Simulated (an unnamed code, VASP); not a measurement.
# Cross-check of Si54C53 (V_C2) between VASP and the unnamed code, part 2 of 2

Aim: how closely do two programs agree when they are given the same cell, functional and k mesh? Of the first pair: The structure shown is the start of the unnamed-code relaxation below; VASP solves that cell, so the two are compared at the walk's first step.

VASP 6.6.1 and the unnamed code.

So far. Step 3 (VASP: single point, r2SCAN, start cell, pair 1): The run ends at a pressure of 3.82 GPa, with forces up to 2.5 eV/Å.

## 6. VASP: single point, r2SCAN, relaxed atoms in a fixed cell, pair 2

Level of this step: r2SCAN, spin-polarised from a ferromagnetic start; plane waves and PAW (Si, C) (VASP).

The same cell, functional and mesh now go to VASP, with its own data sets.

Input file INCAR:

```
SYSTEM = Si54C53
PREC = Accurate
ENCUT = 580
EDIFF = 1E-06
NELM = 200
ISMEAR = 0
SIGMA = 0.01
LREAL = Auto
ALGO = Normal
METAGGA = R2SCAN
LASPH = .TRUE.
NELECT = 430
NBANDS = 289
ISPIN = 2
MAGMOM = 0 0.01 0 0 0 0 0 0 0 0 -0 0 0 0.01 0 0 0 0 0 0.01 0 0.01 0 0 0 0.1 0 0 0 0 0 0.08 0 0 0 0 0 0 0 0 0 0 0 0 0 0 0 0 0 0.06 0.01 0 0.05 0 -0 0.01 0 -0 0 -0 0 0 -0 -0 0 -0 0 0.05 0.01 0 0 0 0 -0 0 0 0 0.01 -0 0.02 0 0.04 0 0 0 0.05 0 0.02 0.02 0 0 0.03 0 0 -0 -0 -0 0.03 0 -0 -0 0 0 0 0.01 0.03 0
LORBIT = 11
LWAVE = .FALSE.
LCHARG = .FALSE.
ISIF = 2
ISYM = 0
NUPDOWN = 2
GGA_COMPAT = .FALSE.
LMIXTAU = .TRUE.
```

Input file POSCAR:

```
Si54C53
1.0
    9.2359949358      0.0000000000      0.0000000000
   -4.6179974679      7.9986062436      0.0000000000
    0.0000000000      0.0000000000     15.1078644000
Si C
54 53
Direct
    0.1118497657      0.2210357318      0.8330203311
    0.2228559065      0.1132624503      0.3343611329
[... 2 atom lines left out ...]
    0.9971580020      0.9964709560      0.4984540210
[... 2 atom lines left out ...]
    0.2261105466      0.4474823660      0.3345689063
[... 5 atom lines left out ...]
    0.2223661547      0.7786744906      0.3338358523
[... 1 atom line left out ...]
    0.1126240622      0.8908822917      0.1674727494
    0.9977626768      0.6662923273      0.4982019529
[... 2 atom lines left out ...]
    0.5561903697      0.1133447283      0.3342993383
[... 1 atom line left out ...]
    0.4471743699      0.2270674476      0.1694131836
[... 3 atom lines left out ...]
    0.5665887525      0.4691923121      0.3421456191
    0.5539506158      0.4407464656      0.6672565716
    0.4473557433      0.5581493810      0.1680784712
    0.3319729795      0.3305034514      0.5000722921
[... 2 atom lines left out ...]
    0.5763813620      0.7752166427      0.3329576077
    0.5553915558      0.7747314228      0.6648725524
    0.4462046980      0.8904729777      0.1677727862
    0.3340458440      0.6661080869      0.4982960347
[... 2 atom lines left out ...]
    0.8897122241      0.1128823078      0.3342283948
[... 2 atom lines left out ...]
    0.6654137559      0.9965455129      0.4988626753
[... 2 atom lines left out ...]
    0.8876732505      0.4476778299      0.3345343808
[... 1 atom line left out ...]
    0.7783498930      0.5584725204      0.1680852354
    0.6644904879      0.3305641170      0.5003716732
[... 2 atom lines left out ...]
    0.8676316563      0.7770136220      0.3319008167
    0.8864746743      0.7748905393      0.6645585971
    0.7790481757      0.8900489905      0.1663146498
    0.6581087261      0.6526139804      0.4914238453
[... 2 atom lines left out ...]
    0.0016503522      0.0036375626      0.3742996131
[... 1 atom line left out ...]
    0.2238420542      0.1133553925      0.2087956312
[... 5 atom lines left out ...]
    0.2238399708      0.4463648287      0.2087033182
    0.2216909488      0.4431893679      0.5421595112
[... 2 atom lines left out ...]
    0.9976590106      0.6702184692      0.3740182207
[... 7 atom lines left out ...]
    0.5564762776      0.1133070543      0.2088299441
[... 3 atom lines left out ...]
    0.3335166001      0.3339816775      0.3759020842
[... 1 atom line left out ...]
    0.5577549736      0.4489713757      0.2103046980
    0.5510533091      0.4361180561      0.5455371889
[... 2 atom lines left out ...]
    0.3379095234      0.6698615405      0.3740662094
[... 1 atom line left out ...]
    0.5570532704      0.7809808464      0.2060019096
    0.5547065787      0.7742080908      0.5410119621
[... 2 atom lines left out ...]
    0.6676306879      0.0029918733      0.3746209880
[... 1 atom line left out ...]
    0.8898896755      0.1129082390      0.2083545619
    0.8881009426      0.1095084153      0.5417923229
[... 2 atom lines left out ...]
    0.6659909712      0.3346960963      0.3760416724
[... 1 atom line left out ...]
    0.8893332748      0.4464383442      0.2087268828
    0.8881285552      0.4432878264      0.5421348277
[... 3 atom lines left out ...]
    0.8922568459      0.7817908550      0.2052574237
    0.8852397604      0.7742262132      0.5404548978
    0.7793310296      0.8901228008      0.0407702681
```

Input file KPOINTS:

```
Points of the shifted mesh
1
Reciprocal
 0.2500000000  0.2500000000  0.2500000000 1
```

Potentials, in the order of the species: Si and C (PBE family, release 64).

Run with:

```console
$ export OMP_NUM_THREADS=3
$ mpirun -np 1 vasp_std
```

Log:

```text
[banner, memory and clock lines left out]
running    1 mpi-ranks, on    1 nodes
[...]
Offloading initialized ...    1 GPUs detected
[...]
[... a notice as in an earlier step ...]

 LDA part: xc-table for (None), standard interpolation
 POSCAR, INCAR and KPOINTS ok, starting setup
[...]
entering main loop
       N       E                     dE             d eps       ncg     rms          rms(c)
DAV:   1     0.123838844393E+04    0.12384E+04   -0.21673E+05  1156   0.152E+03
DAV:   2    -0.100634075897E+04   -0.22447E+04   -0.21264E+04  1414   0.257E+02
DAV:   3    -0.116781268830E+04   -0.16147E+03   -0.15962E+03  1408   0.640E+01
DAV:   4    -0.117161522627E+04   -0.38025E+01   -0.37849E+01  1400   0.106E+01
DAV:   5    -0.117171843110E+04   -0.10320E+00   -0.10304E+00  1400   0.167E+00BRMIX: very serious problems
 the old and the new charge density differ
 old charge density:   428.00000 new  430.00000
    0.665E+01
DAV:   6    -0.101020485620E+04    0.16151E+03   -0.24756E+02  1336   0.218E+01    0.372E+01
DAV:   7    -0.101219182691E+04   -0.19870E+01   -0.33976E+01  1424   0.842E+00    0.164E+01
DAV:   8    -0.101269019495E+04   -0.49837E+00   -0.15671E+00  1360   0.230E+00    0.371E+00
DAV:   9    -0.101272886472E+04   -0.38670E-01   -0.15335E-01  1344   0.733E-01    0.122E+00
[...]
DAV:  16    -0.101273934664E+04   -0.60271E-05   -0.73818E-06  1392   0.520E-03    0.768E-03
DAV:  17    -0.101273934985E+04   -0.32142E-05   -0.15129E-06   768   0.250E-03    0.390E-03
DAV:  18    -0.101273935085E+04   -0.99990E-06   -0.67911E-07   816   0.164E-03
   1 F= -.10127394E+04 E0= -.10127394E+04  d E =-.758298E-22  mag=     1.9992
```

From OUTCAR (step 6):

```text
  FREE ENERGIE OF THE ION-ELECTRON SYSTEM (eV)
  ---------------------------------------------------
  free  energy   TOTEN  =     -1012.7393508517 eV

  energy  without entropy=    -1012.7393508517  energy(sigma->0) =    -1012.73935085

 magnetization (x)
# of ion       s       p       d       tot
------------------------------------------
    1        0.000   0.000   0.000   0.000
    2        0.006   0.008   0.000   0.013
    3       -0.000  -0.000   0.000  -0.000
    4        0.000   0.000   0.000   0.000
    5        0.001   0.001   0.000   0.002
    6        0.000   0.000   0.000   0.000
    7        0.000   0.000   0.000   0.000
    8        0.001  -0.000   0.000   0.000
    9       -0.000   0.000   0.000   0.000
   10       -0.000   0.000   0.000   0.000
   11       -0.000  -0.000   0.000  -0.000
   12       -0.000   0.000   0.000   0.000
   13        0.001   0.002   0.000   0.003
[...]
--------------------------------------------------
tot          0.281   0.572   0.000   0.853
```

The run ends at a pressure of 2.40 GPa, with forces up to 0.017 eV/Å.

## 7. Comparison

What differs besides the data sets and the points named for the pairs above, as far as they apply: site moments are counted in spheres of each program's own size. Total energies have different zeros and are not compared.

Compared:

| quantity | unnamed code | VASP | difference |
| --- | --- | --- | --- |
| total moment, fixed by the input (μB) | 2.00 | 2.00 | 0.00 |
| moment on Si26 (μB) | 0.10 | 0.14 | -0.05 |
| moment on Si32 (μB) | 0.08 | 0.13 | -0.05 |
| moment on Si50 (μB) | 0.06 | 0.10 | -0.03 |
| moment on Si53 (μB) | 0.05 | 0.08 | -0.03 |
| moment on C68 (μB) | 0.05 | 0.05 | 0.00 |

The largest component of a force difference here is 9 meV/Å. The cell carries a charge of -2 e against a uniform background, so its pressure also hangs on how the neutralising background is counted, and in a defect's cell a gap may be the spacing between its levels.

## 8. Outcome

```json
{
 "r.m.s. force difference (single point, r2SCAN, start cell, pair 1)": "0.53 % of the r.m.s. force",
 "difference in moment on Si26 (single point, r2SCAN, relaxed atoms in a fixed cell, pair 2)": "-0.047 μB"
}
```

What this shows: The r.m.s. force difference is 0.53 % of the r.m.s. force (single point, r2SCAN, start cell, pair 1), within the 3 % picked in this series as the mark of a large difference. Such differences can come from data sets, numerical settings and the points named under the comparisons, not from the functional's error against experiment.

[Lines on the potential files, build, host, timing and source positions are cut from VASP's logs without a mark.]

[Logs are printed without paths, hosts, clocks, repeated set-up lines and the standing remarks that a program may print on its own settings, such as how far it seeks lower states.]

[Hosts, paths, dates, database ids (printed as entryN), source tags and the programs' standing remarks are cut or masked in the printed files.]

[VASP runs that did not converge can be left out without a line of their own.]
